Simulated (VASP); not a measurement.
# Cr2TeSe (P-6m2) in VASP: reference runs

Reference runs on Cr2TeSe: the cell as given and a disturbed copy, and energy against volume gives the equilibrium volume and stiffness.

Program: VASP 6.6.1. These are calculated values, not measurements. Logs are shortened: lines on timing, memory, paths and dates and some standing lists are left out, and cuts for length are marked.

## Step 1: The crystal as given

Symmetry: P-6m2, No. 187, hexagonal system. The conventional cell has a = 3.961 Å, b = 3.961 Å, c = 6.338 Å, α = 90.00°, β = 90.00°, γ = 120.00°. Te (site symmetry -6m2) has 6 Cr at 2.83 Å as nearest neighbours. Se (site symmetry -6m2) is surrounded by 6 Cr at 2.74 Å. Cr (site symmetry 3m) is surrounded by 3 Se at 2.74 Å and 3 Te at 2.83 Å and 1 Cr at 3.01 Å.

The cell comes from a database or a generator and needn't be the stable form of this composition.

## Step 2: Single point, PBE, collinear spin, ferromagnetic start

The input, INCAR:

```
  PREC = Accurate
  ENCUT = 520
  EDIFF = 1E-7
  ISMEAR = -1
  SIGMA = 0.05
  LREAL = F
  LASPH = T
  NELM = 120
  ALGO = Normal
  ISIF = 2
  LWAVE = F
  LCHARG = F
  ISPIN = 2
  MAGMOM = 0 0 3 3
  LORBIT = 11
  LMAXMIX = 4
  GGA = PE
  NBANDS = 30
```

The input, KPOINTS:

```
regular mesh
0
Gamma
  8 8 4
```

The input, POSCAR:

```
Cr2TeSe
1.0
    3.9613896758      0.0000000000      0.0000000000
   -1.9806948379      3.4306640936      0.0000000000
    0.0000000000      0.0000000000      6.3377750000
Te Se Cr
1 1 2
Direct
    0.0000000000      0.0000000000      0.5000000000
    0.3333333333      0.6666666667      0.0000000000
    0.6666666667      0.3333333333      0.7622540000
    0.6666666667      0.3333333333      0.2377460000
```

Potentials or basis: VASP PAW PBE potentials, release 64 (Te, Se, Cr_pv).

Launch:

```sh
> cat potpaw_PBE.64/Te/POTCAR potpaw_PBE.64/Se/POTCAR potpaw_PBE.64/Cr_pv/POTCAR > POTCAR
> mpirun -np 1 vasp_std > vasp.out
```

OUTCAR:

```text
PREC = Accurate
   ENCUT = 520
   EDIFF = 1E-7
   ISMEAR = -1
   LREAL = F
   LASPH = T
   NELM = 120
   ISIF = 2
   ISPIN = 2
   LORBIT = 11
   GGA = PE

 ion  position               nearest neighbor table
   1  0.000  0.000  0.500-   3 2.83   4 2.83   3 2.83   4 2.83   3 2.83   4 2.83
   2  0.333  0.667  0.000-   3 2.74   4 2.74   3 2.74   4 2.74   3 2.74   4 2.74
   3  0.667  0.333  0.762-   2 2.74   2 2.74   2 2.74   1 2.83   1 2.83   1 2.83   4 3.01
   4  0.667  0.333  0.238-   2 2.74   2 2.74   2 2.74   1 2.83   1 2.83   1 2.83   3 3.01

  LATTYP: Found a hexagonal cell.
 ALAT       =     3.9613896758
 C/A-ratio  =     1.5998867869

  Lattice vectors:

 A1 = (   3.9613896758,   0.0000000000,   0.0000000000)
 A2 = (  -1.9806948379,   3.4306640936,   0.0000000000)
 A3 = (   0.0000000000,   0.0000000000,   6.3377750000)

Analysis of symmetry for initial positions (statically):
=====================================================================
 Subroutine PRICEL returns:
 Original cell was already a primitive cell.

 Routine SETGRP: Setting up the symmetry group for a
 hexagonal supercell.

 Subroutine GETGRP returns: Found 12 space group operations
 (whereof 12 operations were pure point group operations)
 out of a pool of 24 trial point group operations.

The static configuration has the point symmetry D_3h.

Analysis of symmetry for dynamics (positions and initial velocities):
=====================================================================
 Subroutine PRICEL returns:
 Original cell was already a primitive cell.

 Routine SETGRP: Setting up the symmetry group for a
 hexagonal supercell.

 Subroutine GETGRP returns: Found 12 space group operations
 (whereof 12 operations were pure point group operations)
 out of a pool of 24 trial point group operations.

The dynamic configuration has the point symmetry D_3h.

Analysis of structural, dynamic, and magnetic symmetry:
=====================================================================
 Subroutine PRICEL returns:
 Original cell was already a primitive cell.

 Routine SETGRP: Setting up the symmetry group for a
 hexagonal supercell.

 Subroutine GETGRP returns: Found 12 space group operations
 (whereof 12 operations were pure point group operations)
 out of a pool of 24 trial point group operations.

The overall configuration has the point symmetry D_3h.

 Subroutine INISYM returns: Found 12 space group operations
 (whereof 12 operations are pure point group operations),
 and found     1 'primitive' translations

----------------------------------------------------------------------------------------

                                     Primitive cell

  volume of cell :      86.1316

  direct lattice vectors                    reciprocal lattice vectors
     3.961389676  0.000000000  0.000000000     0.252436665  0.145744377  0.000000000
    -1.980694838  3.430664094  0.000000000     0.000000000  0.291488753  0.000000000
     0.000000000  0.000000000  6.337775000     0.000000000  0.000000000  0.157784080

  length of vectors
     3.961389676  3.961389676  6.337775000     0.291488753  0.291488753  0.157784080

  position of ions in fractional coordinates (direct lattice)
     0.000000000  0.000000000  0.500000000
     0.333333333  0.666666667  0.000000000
     0.666666667  0.333333333  0.762254000
     0.666666667  0.333333333  0.237746000

  ion indices of the primitive-cell ions
   primitive index   ion index
                 1           1
                 2           2
                 3           3
                 4           4

----------------------------------------------------------------------------------------

 KPOINTS: regular mesh

Automatic generation of k-mesh.
 Grid dimensions read from file:
 generate k-points for:    8    8    4

 Generating k-lattice:

  Cartesian coordinates                     Fractional coordinates (reciprocal lattice)
     0.031554583  0.018218047  0.000000000     0.125000000 -0.000000000  0.000000000
     0.000000000  0.036436094  0.000000000     0.000000000  0.125000000  0.000000000
     0.000000000  0.000000000  0.039446020     0.000000000  0.000000000  0.250000000

  Length of vectors
     0.036436094  0.036436094  0.039446020

  Shift w.r.t. Gamma in fractional coordinates (k-lattice)
     0.000000000  0.000000000  0.000000000

 Subroutine IBZKPT returns following result:
 ===========================================

 Found     30 irreducible k-points:

 Following reciprocal coordinates:
            Coordinates               Weight
  0.000000  0.000000  0.000000      1.000000
  0.125000  0.000000  0.000000      6.000000
  0.250000  0.000000  0.000000      6.000000
  0.375000  0.000000  0.000000      6.000000
  0.500000  0.000000  0.000000      3.000000
  0.125000  0.125000  0.000000      6.000000
[... 16 lines left out ...]
  0.250000  0.000000  0.500000      6.000000
  0.375000  0.000000  0.500000      6.000000
 [... further k-points ...]
   k-points           NKPTS =     30   k-points in BZ     NKDIM =     30   number of bands    NBANDS=     30
   number of dos      NEDOS =    301   number of ions     NIONS =      4
   total plane-waves  NPLWV =  43200
   dimension x,y,z NGX =    30 NGY =   30 NGZ =   48
   dimension x,y,z NGXF=    60 NGYF=   60 NGZF=   96
   ions per type =               1   1   2
   NGX,Y,Z   is equivalent  to a cutoff of  12.59, 12.59, 12.59 a.u.
   NGXF,Y,Z  is equivalent  to a cutoff of  25.18, 25.18, 25.18 a.u.
 SYSTEM =  unknown system
   PREC   = accura    normal or accurate (medium, high low for compatibility)
   ISTART =      0    job   : 0-new  1-cont  2-samecut
   ICHARG =      2    charge: 1-file 2-atom 10-const
   ISPIN  =      2    spin polarized calculation?
   LNONCOLLINEAR =      F non collinear calculations
   LSORBIT =      F    spin-orbit coupling
   LASPH  =      T    aspherical Exc in radial PAW
   ENCUT  =  520.0 eV  38.22 Ry    6.18 a.u.   7.37  7.37 11.78*2*pi/ulx,y,z
   NELM   =    120;   NELMIN=  2; NELMDL= -5     # of ELM steps
   EDIFF  = 0.1E-06   stopping-criterion for ELM
   LREAL  =      F    real-space projection
   EDIFFG = 0.1E-05   stopping-criterion for IOM
   NSW    =      0    number of steps for IOM
   IBRION =     -1    ionic relax: 0-MD 1-quasi-New 2-CG
   NFREE  =      0    steps in history (QN), initial steepest desc. (CG)
   ISIF   =      2    stress and relaxation
   ISYM   =      2    0-nonsym 1-usesym 2-fastsym
   POTIM  = 0.5000    time-step for ionic-motion
   TEBEG  =    0.0;   TEEND  =   0.0 temperature during run
   PSTRESS=    0.0 pullay stress
   NELECT =      36.0000    total number of electrons
   NUPDOWN=      -1.0000    fix difference up-down
   EMIN   =  10.00;   EMAX   =-10.00  energy-range for DOS
   EFERMI =   0.00;   METHOD = LEGACY
   ISMEAR =    -1;   SIGMA  =   0.05  broadening in eV -4-tet -1-fermi 0-gaus
   EFERMI_NEDOS =   21; number of points for ismear=-14 and -15
   IALGO  =     38    algorithm
   IMIX   =      4    mixing-type and parameters
     AMIX     =   0.40;   BMIX     =  1.00
     AMIX_MAG =   1.60;   BMIX_MAG =  1.00
  volume/ion in A,a.u.               =      21.53       145.31
  Fermi-wavevector in a.u.,A,eV,Ry     =   1.224019  2.313060 20.384553  1.498222
  Thomas-Fermi vector in A             =   2.359109
   LORBIT       =     11    0 simple, 1 ext, 2 COOP (PROOUT), +10 PAW based schemes
   GGA     = PE    functional components
   LHFCALC =     F    Hartree Fock is set to
   AEXX    =    0.0000 exact exchange contribution
   IVDW    =     0    specifies the selected vdW correction
   LEPSILON=     F    determine dielectric tensor
   LRPA    =     F    only Hartree local field effects (RPA)
 spin polarized calculation
  energy-cutoff  :      520.00
  volume of cell :       86.13
 maximum number of plane-waves:      2364
 NGX is ok and might be reduce to    30
   NGX = 15   NGY = 15   NGZ = 23

 number of electron      36.0000007 magnetization       7.8598758

 Free energy of the ion-electron system (eV)
  ---------------------------------------------------
  ext. energy  EPLUGINS =         0.00000000
  ---------------------------------------------------
  free energy    TOTEN  =       -26.25116654 eV

  energy without entropy =      -26.23839802  energy(sigma->0) =      -26.24478228

 E-fermi :   7.0346     XC(G=0): -10.3390

 val. band max:        6.9991419642   @ k =   0.5000   0.0000   0.2500
 cond. band min:       7.0656859277   @ k =   0.3750   0.2500   0.0000
 fundamental gap:      0.0665439635
 Fermi energy:         7.0345914116

 spin component 1

 k-point     1 :       0.0000    0.0000    0.0000
  band No.  band energies     occupation
      1     -37.4009      1.00000
      2     -37.3628      1.00000
      3     -37.3628      1.00000
      4     -37.3571      1.00000
      5     -37.3571      1.00000
      6     -37.3406      1.00000
[... 781 lines left out ...]
     29      12.8928      0.00000
     30      12.8928      0.00000

 [... further k-points ...]

 spin component 2

 k-point     1 :       0.0000    0.0000    0.0000
  band No.  band energies     occupation
      1     -33.7646      1.00000
      2     -33.6958      1.00000
      3     -33.6941      1.00000
      4     -33.6940      1.00000
      5     -33.6871      1.00000
      6     -33.6871      1.00000
[... 781 lines left out ...]
     29      15.2778      0.00000
     30      15.7503      0.00000

 [... further k-points ...]

------------------------ aborting loop because EDIFF is reached ----------------------------------------

  FORCE on cell =-STRESS in cart. coord.  units (eV):
  Direction    XX          YY          ZZ          XY          YZ          ZX
  --------------------------------------------------------------------------------------
  -------------------------------------------------------------------------------------
  Total       -0.3949292     -0.3949292     -0.4824220      0.0000000      0.0000000      0.0000000
  in kB       -7.3462765     -7.3462765     -8.9737740      0.0000000      0.0000000      0.0000000
  external PRESSURE =      -7.8887757 kB  Pullay stress =       0.0000000 kB

 VOLUME and BASIS-vectors are now :
 -----------------------------------------------------------------------------
  energy-cutoff  :      520.00
  volume of cell :       86.13
      direct lattice vectors                 reciprocal lattice vectors
     3.961389676  0.000000000  0.000000000     0.252436665  0.145744377  0.000000000
    -1.980694838  3.430664094  0.000000000     0.000000000  0.291488753  0.000000000
     0.000000000  0.000000000  6.337775000     0.000000000  0.000000000  0.157784080

 POSITION                                       TOTAL-FORCE (eV/Angst)
 -----------------------------------------------------------------------------------
      0.00000      0.00000      3.16889         0.000000      0.000000      0.000000
     -0.00000      2.28711      0.00000        -0.000000      0.000000      0.000000
      1.98069      1.14355      4.83099        -0.000000     -0.000000      0.003418
      1.98069      1.14355      1.50678        -0.000000     -0.000000     -0.003418
 -----------------------------------------------------------------------------------
    total drift:                               -0.000000      0.000000      0.000000

  FREE ENERGIE OF THE ION-ELECTRON SYSTEM (eV)
  ---------------------------------------------------
  free  energy   TOTEN  =       -26.2511665440 eV

  energy  without entropy=      -26.2383980233  energy(sigma->0) =      -26.24478228

 total charge

# of ion       s       p       d       tot
------------------------------------------
    1        1.356   2.052   0.046   3.454
    2        1.454   2.347   0.035   3.836
    3        0.213   6.156   4.150  10.518
    4        0.213   6.156   4.150  10.518
--------------------------------------------------
tot          3.235  16.710   8.382  28.327

 magnetization (x)

# of ion       s       p       d       tot
------------------------------------------
    1        0.007  -0.158   0.025  -0.126
    2        0.017  -0.117   0.020  -0.079
    3        0.050   0.034   3.588   3.673
    4        0.050   0.034   3.588   3.673
--------------------------------------------------
tot          0.125  -0.207   7.223   7.141
```

Run time: 2.3 min. Hardware: 1 thread of Intel Xeon 6975P-C (Granite Rapids), shared host; peak memory 0.3 GiB.

Results:

* Free energy: -26.2512 eV
* Pressure: -0.8 GPa
* Largest force: 0.003 eV/Å
* Band gap on the k mesh: none (metal or under the smearing width)
* Net moment: 7.86 μB per cell
* Site moments: Te -0.13; Se -0.08; Cr +3.67 μB
* Valence electrons inside the program's atomic spheres: Te 3.45; Se 3.84; Cr 10.52

Forces on the atoms (eV/Å):
```
Te   0.000  0.000  0.000
Se   0.000  0.000  0.000
Cr   0.000  0.000  0.003
Cr   0.000  0.000 -0.003
```

Stress tensor (GPa, compression positive):
```
-0.73  0.00  0.00
 0.00 -0.73  0.00
 0.00  0.00 -0.90
```

Caveat: only a ferromagnetic start was run, and an antiferromagnetic order may lie lower in energy. The run has no spin-orbit coupling, so splittings on Te are missing.

## Step 3: Single point, PBE, collinear spin, ferromagnetic start (atoms moved at random, drawn with an rms of 0.05 Å)

The input, INCAR:

```
ALGO = Normal ; EDIFF = 1E-7
ENCUT = 520 ; GGA = PE
ISIF = 2 ; ISMEAR = -1
ISPIN = 2 ; LASPH = T
LCHARG = F ; LMAXMIX = 4
LORBIT = 11 ; LREAL = F
LWAVE = F ; MAGMOM = 0 0 3 3
NBANDS = 30 ; NELM = 100
PREC = Accurate ; SIGMA = 0.05
```

The input, KPOINTS:

```
k-points
0
Gamma
  8 8 4
```

The input, POSCAR:

```
Cr2TeSe
1.0
    3.9613896758      0.0000000000      0.0000000000
   -1.9806948379      3.4306640936      0.0000000000
    0.0000000000      0.0000000000      6.3377750000
Te Se Cr
1 1 2
Direct
    0.0019410000     -0.0001650000      0.5023740000
    0.3450070000      0.6680510000     -0.0022160000
    0.6721630000      0.3359980000      0.7670090000
    0.6649190000      0.3317850000      0.2360780000
```

Potentials or basis: VASP PAW PBE potentials, release 64 (Te, Se, Cr_pv).

Launch:

```sh
> cat potpaw_PBE.64/Te/POTCAR potpaw_PBE.64/Se/POTCAR potpaw_PBE.64/Cr_pv/POTCAR > POTCAR
> mpirun -np 1 vasp_std > vasp.out
```

OUTCAR:

```text
EDIFF = 1E-7
   ENCUT = 520
   GGA = PE
   ISIF = 2
   ISMEAR = -1
   ISPIN = 2
   LASPH = T
   LORBIT = 11
   LREAL = F
   NELM = 100
   PREC = Accurate

 ion  position               nearest neighbor table
   1  0.002  1.000  0.502-   3 2.83   4 2.83   3 2.83   3 2.85   4 2.85   4 2.85
   2  0.345  0.668  0.998-   3 2.69   4 2.71   3 2.72   3 2.73   4 2.73   4 2.78
[... 1817 lines left out ...]
  energy-cutoff  :      520.00
  volume of cell :       86.13
      direct lattice vectors                 reciprocal lattice vectors
     3.961389676  0.000000000  0.000000000     0.252436665  0.145744377  0.000000000
    -1.980694838  3.430664094  0.000000000     0.000000000  0.291488753  0.000000000
     0.000000000  0.000000000  6.337775000     0.000000000  0.000000000  0.157784080

 POSITION                                       TOTAL-FORCE (eV/Angst)
 -----------------------------------------------------------------------------------
     -1.97268      3.43010      3.18393         0.007606      0.012619     -0.044468
      0.04350      2.29186      6.32373        -0.125633     -0.005181      0.083082
      1.99719      1.15270      4.86113         0.038125     -0.021469     -0.206408
      1.97684      1.13824      1.49621         0.079902      0.014031      0.167794
 -----------------------------------------------------------------------------------
    total drift:                                0.000189      0.000107      0.001294

  FREE ENERGIE OF THE ION-ELECTRON SYSTEM (eV)
  ---------------------------------------------------
  free  energy   TOTEN  =       -26.2436549744 eV

  energy  without entropy=      -26.2308661846  energy(sigma->0) =      -26.23726058

 total charge

# of ion       s       p       d       tot
------------------------------------------
    1        1.357   2.047   0.045   3.448
    2        1.454   2.351   0.036   3.841
    3        0.215   6.159   4.150  10.524
    4        0.211   6.152   4.152  10.515
--------------------------------------------------
tot          3.236  16.709   8.383  28.328

 magnetization (x)

# of ion       s       p       d       tot
------------------------------------------
    1        0.008  -0.159   0.024  -0.127
    2        0.017  -0.116   0.022  -0.078
    3        0.051   0.035   3.574   3.660
    4        0.051   0.034   3.604   3.689
--------------------------------------------------
tot          0.126  -0.207   7.224   7.143
```

OSZICAR:

```text
N       E                     dE             d eps       ncg     rms          rms(c)
DAV:   1     0.334904833020E+03    0.33490E+03   -0.18831E+04 16400   0.118E+03
DAV:   2    -0.762266351632E+01   -0.34253E+03   -0.32729E+03 16524   0.342E+02
DAV:   3    -0.265869670733E+02   -0.18964E+02   -0.18557E+02 18534   0.862E+01
DAV:   4    -0.269673566219E+02   -0.38039E+00   -0.37979E+00 17822   0.117E+01
DAV:   5    -0.269793047124E+02   -0.11948E-01   -0.11947E-01 23842   0.194E+00    0.116E+01
DAV:   6    -0.267336696152E+02    0.24564E+00   -0.11474E+01 17310   0.291E+01    0.128E+01
DAV:   7    -0.261506829767E+02    0.58299E+00   -0.22490E+00 17436   0.156E+01    0.511E+00
DAV:   8    -0.262281599952E+02   -0.77477E-01   -0.22786E-01 18714   0.320E+00    0.320E+00
DAV:   9    -0.262567590776E+02   -0.28599E-01   -0.28414E-01 19390   0.403E+00    0.256E+00
DAV:  10    -0.262431178727E+02    0.13641E-01   -0.18404E-01 19988   0.304E+00    0.107E+00
DAV:  11    -0.262431572255E+02   -0.39353E-04   -0.14046E-02 19306   0.985E-01    0.341E-01
DAV:  12    -0.262435404639E+02   -0.38324E-03   -0.23362E-03 18434   0.334E-01    0.168E-01
DAV:  13    -0.262436345539E+02   -0.94090E-04   -0.22278E-04 19180   0.946E-02    0.564E-02
DAV:  14    -0.262436466804E+02   -0.12126E-04   -0.44358E-05 19220   0.414E-02    0.245E-02
DAV:  15    -0.262436539072E+02   -0.72268E-05   -0.11364E-05 17788   0.187E-02    0.950E-03
DAV:  16    -0.262436549677E+02   -0.10605E-05   -0.18959E-06 18642   0.892E-03    0.374E-03
DAV:  17    -0.262436549744E+02   -0.67066E-08   -0.42048E-07 17584   0.331E-03
   1 F= -.26243655E+02 E0= -.26237261E+02  d E =-.127888E-01  mag=     7.8614
```

stdout:

```text
POSCAR found type information on POSCAR TeSeCr
 POSCAR found :  3 types and       4 ions
 scaLAPACK will be used
 LDA part: xc-table for (Slater+PW92), standard interpolation
 POSCAR, INCAR and KPOINTS ok, starting setup
 FFT: planning ... GRIDC
 FFT: planning ... GRID_SOFT
 FFT: planning ... GRID
 WAVECAR not read
 entering main loop
```

Run time: 6.9 min. Hardware: 1 thread of Intel Xeon 6975P-C (Granite Rapids), shared host; peak memory 0.61 GiB.

Results:

```yaml
Free_energy: -26.2437 eV
Pressure: -0.7 GPa
Largest_force: 0.211 eV/Å
Band_gap_on_the_k_mesh: none (metal or under the smearing width)
Net_moment: 7.86 μB per cell
Site_moments: Te -0.13; Se -0.08; Cr +3.66, +3.69 μB
Valence_electrons_inside_the_program's_atomic_spheres: Te 3.45; Se 3.84; Cr 10.52
```

Forces in eV/Å, atoms in the order of the input:
```
Te   0.008  0.013 -0.044
Se  -0.126 -0.005  0.083
Cr   0.038 -0.021 -0.206
Cr   0.080  0.014  0.168
```

Caveat: only a ferromagnetic start was run, and an antiferromagnetic order may lie lower in energy.

(Continued in part 2 of 2.)
